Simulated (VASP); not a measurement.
# InGa2Au2 (P6_3/mmc) in VASP: single point with PBEsol

Aim: the single point of InGa2Au2 with PBEsol.

Everything below comes from runs of VASP 6.6.1. Logs are shortened: lines on timing, memory, paths and dates and some standing lists are left out, and cuts for length are marked.

## Step 1: The cell of the first run

It takes space group P6_3/mmc (No. 194, hexagonal). Conventional cell: a = 4.239 Å, b = 4.239 Å, c = 12.992 Å, α = 90.00°, β = 90.00°, γ = 120.00°. Within 3.8 Å of In (site symmetry -6m2) lie 6 Au at 2.85 Å and 6 Ga at 3.44 Å. Ga (site symmetry 3m) has 4 Au at 2.62 to 2.63 Å and 3 Ga at 2.96 Å and 3 In at 3.44 Å within 3.5 Å. Within 3.5 Å of Au (site symmetry 3m) lie 4 Ga at 2.62 to 2.63 Å and 3 In at 2.85 Å and 1 Au at 2.92 Å.

## Step 2: Single point, PBEsol

INCAR reads:

```
SYSTEM = InGa2Au2
PREC = Accurate
ENCUT = 500
EDIFF = 1E-6
ISMEAR = 0
SIGMA = 0.1
LREAL = .FALSE.
LASPH = .TRUE.
NELM = 120
ALGO = Normal
ISIF = 2
LWAVE = .FALSE.
LCHARG = .FALSE.
GGA = PS
NBANDS = 72
GGA_COMPAT = .FALSE.
```

KPOINTS reads:

```
Automatic mesh
0
G
  6 6 2
  0 0 0
```

POSCAR reads:

```
InGa2Au2
1.0
    4.2392242669      0.0000000000      0.0000000000
   -2.1196121335      3.6712759075      0.0000000000
    0.0000000000      0.0000000000     12.9917407300
In Ga Au
2 4 4
Direct
    0.0000000000      0.0000000000      0.7500000000
    0.0000000000      0.0000000000      0.2500000000
    0.6666666700      0.3333333300      0.4360283300
    0.3333333300      0.6666666700      0.5639716700
    0.3333333300      0.6666666700      0.9360283300
    0.6666666700      0.3333333300      0.0639716700
    0.6666666700      0.3333333300      0.8624478500
    0.3333333300      0.6666666700      0.1375521500
    0.3333333300      0.6666666700      0.3624478500
    0.6666666700      0.3333333300      0.6375521500
```

Potentials or basis: VASP PAW PBE potentials, release 64 (In_d, Ga_d, Au).

Launch:

```sh
$ cat potpaw_PBE.64/In_d/POTCAR potpaw_PBE.64/Ga_d/POTCAR potpaw_PBE.64/Au/POTCAR > POTCAR
$ mpirun -np 1 vasp_std > vasp.out
```

OUTCAR:

```text
SYSTEM = InGa2Au2
   PREC = Accurate
   ENCUT = 500
   EDIFF = 1E-6
   ISMEAR = 0
   LREAL = .FALSE.
   LASPH = .TRUE.
   NELM = 120
   ISIF = 2
   GGA = PS

 ion  position               nearest neighbor table
   1  0.000  0.000  0.750-   7 2.85  10 2.85   7 2.85  10 2.85   7 2.85  10 2.85   4 3.44   5 3.44
                             4 3.44   5 3.44   4 3.44   5 3.44
   2  0.000  0.000  0.250-   8 2.85   9 2.85   8 2.85   9 2.85   8 2.85   9 2.85   3 3.44   6 3.44
                             3 3.44   6 3.44   3 3.44   6 3.44
   3  0.667  0.333  0.436-  10 2.62   9 2.63   9 2.63   9 2.63   2 3.44   2 3.44   2 3.44
   4  0.333  0.667  0.564-   9 2.62  10 2.63  10 2.63  10 2.63   1 3.44   1 3.44   1 3.44
   5  0.333  0.667  0.936-   8 2.62   7 2.63   7 2.63   7 2.63   1 3.44   1 3.44   1 3.44
   6  0.667  0.333  0.064-   7 2.62   8 2.63   8 2.63   8 2.63   2 3.44   2 3.44   2 3.44
   7  0.667  0.333  0.862-   6 2.62   5 2.63   5 2.63   5 2.63   1 2.85   1 2.85   1 2.85  10 2.92

   8  0.333  0.667  0.138-   5 2.62   6 2.63   6 2.63   6 2.63   2 2.85   2 2.85   2 2.85   9 2.92

   9  0.333  0.667  0.362-   4 2.62   3 2.63   3 2.63   3 2.63   2 2.85   2 2.85   2 2.85   8 2.92

  10  0.667  0.333  0.638-   3 2.62   4 2.63   4 2.63   4 2.63   1 2.85   1 2.85   1 2.85   7 2.92

  LATTYP: Found a hexagonal cell.
 ALAT       =     4.2392242669
 C/A-ratio  =     3.0646504908

  Lattice vectors:

 A1 = (   4.2392242669,   0.0000000000,   0.0000000000)
 A2 = (  -2.1196121335,   3.6712759075,   0.0000000000)
 A3 = (   0.0000000000,   0.0000000000,  12.9917407300)

Analysis of symmetry for initial positions (statically):
=====================================================================
 Subroutine PRICEL returns:
 Original cell was already a primitive cell.

 Routine SETGRP: Setting up the symmetry group for a
 hexagonal supercell.

 Subroutine GETGRP returns: Found 24 space group operations
 (whereof 12 operations were pure point group operations)
 out of a pool of 24 trial point group operations.

The static configuration has the point symmetry D_3d.
 The point group associated with its full space group is D_6h.

Analysis of symmetry for dynamics (positions and initial velocities):
=====================================================================
 Subroutine PRICEL returns:
 Original cell was already a primitive cell.

 Routine SETGRP: Setting up the symmetry group for a
 hexagonal supercell.

 Subroutine GETGRP returns: Found 24 space group operations
 (whereof 12 operations were pure point group operations)
 out of a pool of 24 trial point group operations.

The dynamic configuration has the point symmetry D_3d.
 The point group associated with its full space group is D_6h.

 Subroutine INISYM returns: Found 24 space group operations
 (whereof 12 operations are pure point group operations),
 and found     1 'primitive' translations

----------------------------------------------------------------------------------------

                                     Primitive cell

  volume of cell :     202.1952

  direct lattice vectors                    reciprocal lattice vectors
     4.239224267  0.000000000  0.000000000     0.235892214  0.136192434  0.000000000
    -2.119612133  3.671275908  0.000000000     0.000000000  0.272384867  0.000000000
     0.000000000  0.000000000 12.991740730     0.000000000  0.000000000  0.076971979

  length of vectors
     4.239224267  4.239224267 12.991740730     0.272384867  0.272384867  0.076971979

  position of ions in fractional coordinates (direct lattice)
     0.000000000  0.000000000  0.750000000
     0.000000000  0.000000000  0.250000000
     0.666666670  0.333333330  0.436028330
     0.333333330  0.666666670  0.563971670
     0.333333330  0.666666670  0.936028330
     0.666666670  0.333333330  0.063971670
     0.666666670  0.333333330  0.862447850
     0.333333330  0.666666670  0.137552150
     0.333333330  0.666666670  0.362447850
     0.666666670  0.333333330  0.637552150

  ion indices of the primitive-cell ions
   primitive index   ion index
                 1           1
                 2           2
                 3           3
                 4           4
                 5           5
                 6           6
                 7           7
                 8           8
                 9           9
                10          10

----------------------------------------------------------------------------------------

 KPOINTS: Automatic mesh

Automatic generation of k-mesh.
 Grid dimensions read from file:
 generate k-points for:    6    6    2

 Generating k-lattice:

  Cartesian coordinates                     Fractional coordinates (reciprocal lattice)
     0.039315369  0.022698739  0.000000000     0.166666667  0.000000000  0.000000000
     0.000000000  0.045397478  0.000000000     0.000000000  0.166666667  0.000000000
     0.000000000  0.000000000  0.038485990     0.000000000  0.000000000  0.500000000

  Length of vectors
     0.045397478  0.045397478  0.038485990

  Shift w.r.t. Gamma in fractional coordinates (k-lattice)
     0.000000000  0.000000000  0.000000000

 Subroutine IBZKPT returns following result:
 ===========================================

 Found     14 irreducible k-points:

 Following reciprocal coordinates:
            Coordinates               Weight
  0.000000  0.000000  0.000000      1.000000
  0.166667  0.000000  0.000000      6.000000
  0.333333  0.000000  0.000000      6.000000
  0.500000  0.000000  0.000000      3.000000
  0.166667  0.166667  0.000000      6.000000
  0.333333  0.166667  0.000000     12.000000
  0.333333  0.333333  0.000000      2.000000
  0.000000  0.000000  0.500000      1.000000
  0.166667  0.000000  0.500000      6.000000
  0.333333  0.000000  0.500000      6.000000
  0.500000  0.000000  0.500000      3.000000
  0.166667  0.166667  0.500000      6.000000
  0.333333  0.166667  0.500000     12.000000
  0.333333  0.333333  0.500000      2.000000
   k-points           NKPTS =     14   k-points in BZ     NKDIM =     14   number of bands    NBANDS=     72
   number of dos      NEDOS =    301   number of ions     NIONS =     10
   total plane-waves  NPLWV =  98304
   dimension x,y,z NGX =    32 NGY =   32 NGZ =   96
   dimension x,y,z NGXF=    64 NGYF=   64 NGZF=  192
   ions per type =               2   4   4
   NGX,Y,Z   is equivalent  to a cutoff of  12.55, 12.55, 12.28 a.u.
   NGXF,Y,Z  is equivalent  to a cutoff of  25.10, 25.10, 24.57 a.u.
 SYSTEM =  InGa2Au2
   PREC   = accura    normal or accurate (medium, high low for compatibility)
   ISTART =      0    job   : 0-new  1-cont  2-samecut
   ICHARG =      2    charge: 1-file 2-atom 10-const
   ISPIN  =      1    spin polarized calculation?
   LNONCOLLINEAR =      F non collinear calculations
   LSORBIT =      F    spin-orbit coupling
   LASPH  =      T    aspherical Exc in radial PAW
   ENCUT  =  500.0 eV  36.75 Ry    6.06 a.u.   7.73  7.73 23.69*2*pi/ulx,y,z
   NELM   =    120;   NELMIN=  2; NELMDL= -5     # of ELM steps
   EDIFF  = 0.1E-05   stopping-criterion for ELM
   LREAL  =      F    real-space projection
   EDIFFG = 0.1E-04   stopping-criterion for IOM
   NSW    =      0    number of steps for IOM
   IBRION =     -1    ionic relax: 0-MD 1-quasi-New 2-CG
   NFREE  =      0    steps in history (QN), initial steepest desc. (CG)
   ISIF   =      2    stress and relaxation
   ISYM   =      2    0-nonsym 1-usesym 2-fastsym
   POTIM  = 0.5000    time-step for ionic-motion
   TEBEG  =    0.0;   TEEND  =   0.0 temperature during run
   PSTRESS=    0.0 pullay stress
   NELECT =     122.0000    total number of electrons
   NUPDOWN=      -1.0000    fix difference up-down
   EMIN   =  10.00;   EMAX   =-10.00  energy-range for DOS
   EFERMI =   0.00;   METHOD = LEGACY
   ISMEAR =     0;   SIGMA  =   0.10  broadening in eV -4-tet -1-fermi 0-gaus
   EFERMI_NEDOS =   21; number of points for ismear=-14 and -15
   IALGO  =     38    algorithm
   IMIX   =      4    mixing-type and parameters
     AMIX     =   0.40;   BMIX     =  1.00
     AMIX_MAG =   1.60;   BMIX_MAG =  1.00
  volume/ion in A,a.u.               =      20.22       136.45
  Fermi-wavevector in a.u.,A,eV,Ry     =   1.383368  2.614187 26.037580  1.913708
  Thomas-Fermi vector in A             =   2.507973
   LORBIT       =      0    0 simple, 1 ext, 2 COOP (PROOUT), +10 PAW based schemes
   GGA     = PS    functional components
   LHFCALC =     F    Hartree Fock is set to
   AEXX    =    0.0000 exact exchange contribution
   IVDW    =     0    specifies the selected vdW correction
   LEPSILON=     F    determine dielectric tensor
   LRPA    =     F    only Hartree local field effects (RPA)
 non-spin polarized calculation
 Gauss-broadening in eV      SIGMA  =   0.10
  energy-cutoff  :      500.00
  volume of cell :      202.20
 maximum number of plane-waves:      5196
 NGX is ok and might be reduce to    32
   NGX = 15   NGY = 15   NGZ = 47

 number of electron     121.9999978 magnetization

 Free energy of the ion-electron system (eV)
  ---------------------------------------------------
  ext. energy  EPLUGINS =         0.00000000
  ---------------------------------------------------
  free energy    TOTEN  =       -37.66996164 eV

  energy without entropy =      -37.65549311  energy(sigma->0) =      -37.66272737

 E-fermi :   6.9136     XC(G=0): -11.2553

 val. band max:        6.8848155118   @ k =   0.3333   0.3333   0.5000
 cond. band min:       7.0629300857   @ k =   0.1667   0.1667   0.5000
 fundamental gap:      0.1781145739
 Fermi energy:         6.9136081561

 k-point     1 :       0.0000    0.0000    0.0000
  band No.  band energies     occupation
      1      -7.9675      2.00000
      2      -7.9675      2.00000
      3      -7.9628      2.00000
      4      -7.9628      2.00000
      5      -7.9378      2.00000
      6      -7.9342      2.00000
[... 64 lines left out ...]
     71      11.8933      0.00000
     72      12.0032      0.00000

 k-point     2 :       0.1667    0.0000    0.0000
  band No.  band energies     occupation
      1      -7.9637      2.00000
      2      -7.9580      2.00000
      3      -7.9561      2.00000
      4      -7.9533      2.00000
      5      -7.9400      2.00000
      6      -7.9367      2.00000
[... 64 lines left out ...]
     71      11.8475      0.00000
     72      12.0320      0.00000

 k-point     3 :       0.3333    0.0000    0.0000
  band No.  band energies     occupation
      1      -7.9560      2.00000
      2      -7.9516      2.00000
      3      -7.9483      2.00000
      4      -7.9459      2.00000
      5      -7.9251      2.00000
      6      -7.9235      2.00000
[... 814 lines left out ...]
     71      12.1167      0.00000
     72      12.1167      0.00000

 k-point    14 :       0.3333    0.3333    0.5000
  band No.  band energies     occupation
      1      -7.9476      2.00000
      2      -7.9476      2.00000
      3      -7.9203      2.00000
      4      -7.9203      2.00000
      5      -7.9162      2.00000
      6      -7.9162      2.00000
[... 64 lines left out ...]
     71      13.0230      0.00000
     72      13.0230      0.00000

------------------------ aborting loop because EDIFF is reached ----------------------------------------

  FORCE on cell =-STRESS in cart. coord.  units (eV):
  Direction    XX          YY          ZZ          XY          YZ          ZX
  --------------------------------------------------------------------------------------
  -------------------------------------------------------------------------------------
  Total       -1.5644306     -1.5644306     -2.9901218      0.0000000      0.0000000      0.0000000
  in kB      -12.3964156    -12.3964156    -23.6934713      0.0000000      0.0000000      0.0000000
  external PRESSURE =     -16.1621009 kB  Pullay stress =       0.0000000 kB

 VOLUME and BASIS-vectors are now :
 -----------------------------------------------------------------------------
  energy-cutoff  :      500.00
  volume of cell :      202.20
      direct lattice vectors                 reciprocal lattice vectors
     4.239224267  0.000000000  0.000000000     0.235892214  0.136192434  0.000000000
    -2.119612133  3.671275908  0.000000000     0.000000000  0.272384867  0.000000000
     0.000000000  0.000000000 12.991740730     0.000000000  0.000000000  0.076971979

 POSITION                                       TOTAL-FORCE (eV/Angst)
 -----------------------------------------------------------------------------------
      0.00000      0.00000      9.74381         0.000000      0.000000      0.000000
      0.00000      0.00000      3.24794        -0.000000     -0.000000      0.000000
      2.11961      1.22376      5.66477         0.000000     -0.000000      0.104731
     -0.00000      2.44752      7.32697        -0.000000      0.000000     -0.104731
     -0.00000      2.44752     12.16064        -0.000000      0.000000      0.104731
      2.11961      1.22376      0.83110        -0.000000     -0.000000     -0.104731
      2.11961      1.22376     11.20470         0.000000     -0.000000     -0.096227
     -0.00000      2.44752      1.78704        -0.000000      0.000000      0.096227
     -0.00000      2.44752      4.70883        -0.000000     -0.000000     -0.096227
      2.11961      1.22376      8.28291         0.000000     -0.000000      0.096227
 -----------------------------------------------------------------------------------
    total drift:                               -0.000000      0.000000      0.000000

  FREE ENERGIE OF THE ION-ELECTRON SYSTEM (eV)
  ---------------------------------------------------
  free  energy   TOTEN  =       -37.6699616387 eV

  energy  without entropy=      -37.6554931087  energy(sigma->0) =      -37.66272737
```

Run time: 5.8 min. Hardware: 1 thread of Intel Xeon 8481C, shared host; peak memory 0.41 GiB.

What came out:

```
Free energy            : -37.6700 eV
Pressure               : -1.6 GPa
Largest force          : 0.105 eV/Å
Band gap on the k mesh : zero (bands 61 and 62 overlap by 3.62 eV)
```

Forces on the atoms (eV/Å):
```
In   0.000  0.000  0.000
In   0.000  0.000  0.000
Ga   0.000  0.000  0.105
Ga   0.000  0.000 -0.105
Ga   0.000  0.000  0.105
Ga   0.000  0.000 -0.105
Au   0.000  0.000 -0.096
Au   0.000  0.000  0.096
Au   0.000  0.000 -0.096
Au   0.000  0.000  0.096
```

Caveat: the PAW data sets were made with another functional, which shifts forces and pressure a little; spin-orbit coupling is left out, which moves the levels of the heavy elements.

The gap in the log of VASP goes by the Fermi energy; the results here count the filled bands.